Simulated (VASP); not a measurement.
# FeO (Wuestite) (Fm-3m) in VASP: a series of runs, part 2 of 2

VASP 6.6.1. Earlier steps stand in the parts before.

**3. Relaxation of cell and atoms, r2SCAN, collinear spin, ferromagnetic start**

This run uses another cell than the first one, of 10.01 Å³/atom, 1.033 times its volume.

File POSCAR:

```
FeO
1.0
    0.0000000000      2.1554000000      2.1554000000
    2.1554000000      0.0000000000      2.1554000000
    2.1554000000      2.1554000000      0.0000000000
Fe O
1 1
Direct
    0.0000000000      0.0000000000      0.0000000000
    0.5000000000      0.5000000000      0.5000000000
```

File INCAR.step1:

```
SYSTEM = FeO
  ALGO = Normal
  EDIFF = 1E-4
  ENCUT = 600
  GGA = PE
  ISMEAR = 0
  ISPIN = 2
  LASPH = .TRUE.
  LCHARG = .FALSE.
  LMAXMIX = 4
  LREAL = .FALSE.
  LWAVE = .TRUE.
  MAGMOM = 4 0
  NELM = 150
  PREC = Accurate
  SIGMA = 0.02
```

File INCAR.step2:

```
SYSTEM = FeO
  ALGO = Normal
  EDIFF = 1E-7
  EDIFFG = -0.005
  ENCUT = 600
  IBRION = 2
  ISIF = 3
  ISMEAR = 0
  ISPIN = 2
  ISTART = 1
  LASPH = .TRUE.
  LCHARG = .FALSE.
  LMAXMIX = 4
  LMIXTAU = .TRUE.
  LORBIT = 11
  LREAL = .FALSE.
  LWAVE = .FALSE.
  MAGMOM = 4 0
  METAGGA = R2SCAN
  NELM = 150
  NSW = 80
  PREC = Accurate
  SIGMA = 0.02
```

File KPOINTS:

```
k-points
0
G
  10 10 10
  0 0 0
```

Potentials or basis: VASP PAW PBE potentials, release 64 (Fe, O).

Started as:

```console
$ cat potpaw_PBE.64/Fe/POTCAR potpaw_PBE.64/O/POTCAR > POTCAR
$ cp INCAR.step1 INCAR
$ mpirun -np 1 vasp_std > vasp.out
$ cp INCAR.step2 INCAR
$ mpirun -np 1 vasp_std > vasp.out
```

OUTCAR:

```text
SYSTEM = FeO
   EDIFF = 1E-7
   EDIFFG = -0.005
   ENCUT = 600
   IBRION = 2
   ISIF = 3
   ISMEAR = 0
   ISPIN = 2
   ISTART = 1
   LASPH = .TRUE.
   LORBIT = 11
   LREAL = .FALSE.
   METAGGA = R2SCAN
   NELM = 150
   NSW = 80
   PREC = Accurate

 ion  position               nearest neighbor table
   1  0.000  0.000  0.000-   2 2.16   2 2.16   2 2.16   2 2.16   2 2.16   2 2.16
   2  0.500  0.500  0.500-   1 2.16   1 2.16   1 2.16   1 2.16   1 2.16   1 2.16

  LATTYP: Found a face centered cubic cell.
 ALAT       =     4.3108000000

  Lattice vectors:

 A1 = (   0.0000000000,   2.1554000000,   2.1554000000)
 A2 = (   2.1554000000,   0.0000000000,   2.1554000000)
 A3 = (   2.1554000000,   2.1554000000,   0.0000000000)

Analysis of symmetry for initial positions (statically):
=====================================================================
 Subroutine PRICEL returns:
 Original cell was already a primitive cell.

 Routine SETGRP: Setting up the symmetry group for a
 face centered cubic supercell.

 Subroutine GETGRP returns: Found 48 space group operations
 (whereof 48 operations were pure point group operations)
 out of a pool of 48 trial point group operations.

The static configuration has the point symmetry O_h .

Analysis of symmetry for dynamics (positions and initial velocities):
=====================================================================
 Subroutine PRICEL returns:
 Original cell was already a primitive cell.

 Routine SETGRP: Setting up the symmetry group for a
 face centered cubic supercell.

[... 252 lines left out ...]
 cond. band min:       6.9368910802   @ k =  -0.2000   0.2000   0.0000
 fundamental gap:      0.0020847426
 Fermi energy:         6.9357842684

 spin component 1

 k-point     1 :       0.0000    0.0000    0.0000
  band No.  band energies     occupation
      1     -15.6800      1.00000
      2       2.0019      1.00000
      3       2.0019      1.00000
      4       2.0019      1.00000
      5       2.1071      1.00000
      6       2.1071      1.00000
      7       2.2805      1.00000
      8       2.2805      1.00000
      9       2.2805      1.00000
     10       7.0785      0.00000
     11      22.7399      0.00000
     12      24.2903      0.00000
     13      24.2903      0.00000
[... 356 lines left out ...]
      2      -1.6753      1.00000
      3       0.3502      1.00000
      4       0.6132      1.00000
      5       1.6852      1.00000
      6       2.6931      1.00000
      7       3.2729      1.00000
      8       3.4549      1.00000
      9       3.8424      1.00000
     10      12.4609      0.00000
     11      16.7235      0.00000
     12      17.7987      0.00000
     13      21.9965      0.00000

 [... further k-points ...]

 spin component 2

 k-point     1 :       0.0000    0.0000    0.0000
  band No.  band energies     occupation
      1     -15.1292      1.00000
      2       2.9653      1.00000
      3       2.9653      1.00000
      4       2.9653      1.00000
      5       6.1183      1.00000
      6       6.1184      1.00000
      7       6.1184      1.00000
      8       7.4824      0.00000
      9       7.4826      0.00000
     10       8.1783      0.00000
     11      22.9697      0.00000
     12      25.4944      0.00000
     13      25.4945      0.00000
[... 397 lines left out ...]
  FREE ENERGIE OF THE ION-ELECTRON SYSTEM (eV)
  ---------------------------------------------------
  free  energy   TOTEN  =       -22.8286973580 eV

  energy  without entropy=      -22.8282571308  energy(sigma->0) =      -22.82847724

 reached required accuracy - stopping structural energy minimisation

 total charge

# of ion       s       p       d       tot
------------------------------------------
    1        0.289   0.383   6.088   6.760
    2        1.554   3.500   0.000   5.054
--------------------------------------------------
tot          1.843   3.883   6.088  11.813

 magnetization (x)

# of ion       s       p       d       tot
------------------------------------------
    1        0.028   0.018   3.632   3.678
    2        0.032   0.255   0.000   0.286
--------------------------------------------------
tot          0.060   0.272   3.632   3.964
```

Wall time 6.8 min (1 thread of AMD EPYC 7R43 (Zen 3), shared host); peak memory 0.14 GiB.

What came out:

```
Free energy                                           : -22.8287 eV
Relaxed volume                                        : 9.69 Å³/atom
Relaxed cell                                          : a = 3.015 Å, b = 3.015 Å, c = 3.015 Å, α = 60.00°, β = 60.00°, γ = 60.00°
Space group after relaxing (to 0.05 Å)                : Fm-3m (No. 225)
Energy gained by relaxing                             : 6.6 meV/atom
Ionic steps                                           : 3
Pressure after relaxing                               : 0.0 GPa
Band gap on the k mesh                                : zero (filled and empty bands overlap)
Net moment                                            : 4.00 μB per cell
Site moments                                          : Fe +3.68; O +0.29 μB
Valence electrons inside the program's atomic spheres : Fe 6.76; O 5.05
```

Step by step:
```csv
step,energy change (eV),largest force (eV/Å),pressure (GPa),volume (Å³)
1,0.0000,0.0000,-6.33,20.03
2,-0.0047,0.0000,5.72,18.90
3,-0.0131,0.0000,0.03,19.39
```

Final structure:
```
Fe O
1.0
     0.00000    2.13223    2.13223
     2.13223    0.00000    2.13223
     2.13223    2.13223    0.00000
Fe O
1 1
Direct
  0.00000 0.00000 0.00000
  0.50000 0.50000 0.50000
```

Caveat: the PAW data sets were made with another functional, which shifts forces and pressure a little; a cell with one magnetic atom can't hold antiferromagnetic order, which such compounds often take; semilocal functionals often make such compounds metallic where correlation or magnetic order opens a gap, which also shifts bond lengths. With open d or f shells a metallic result of r2SCAN can be an artefact of self-interaction; +U or a hybrid may open a gap.
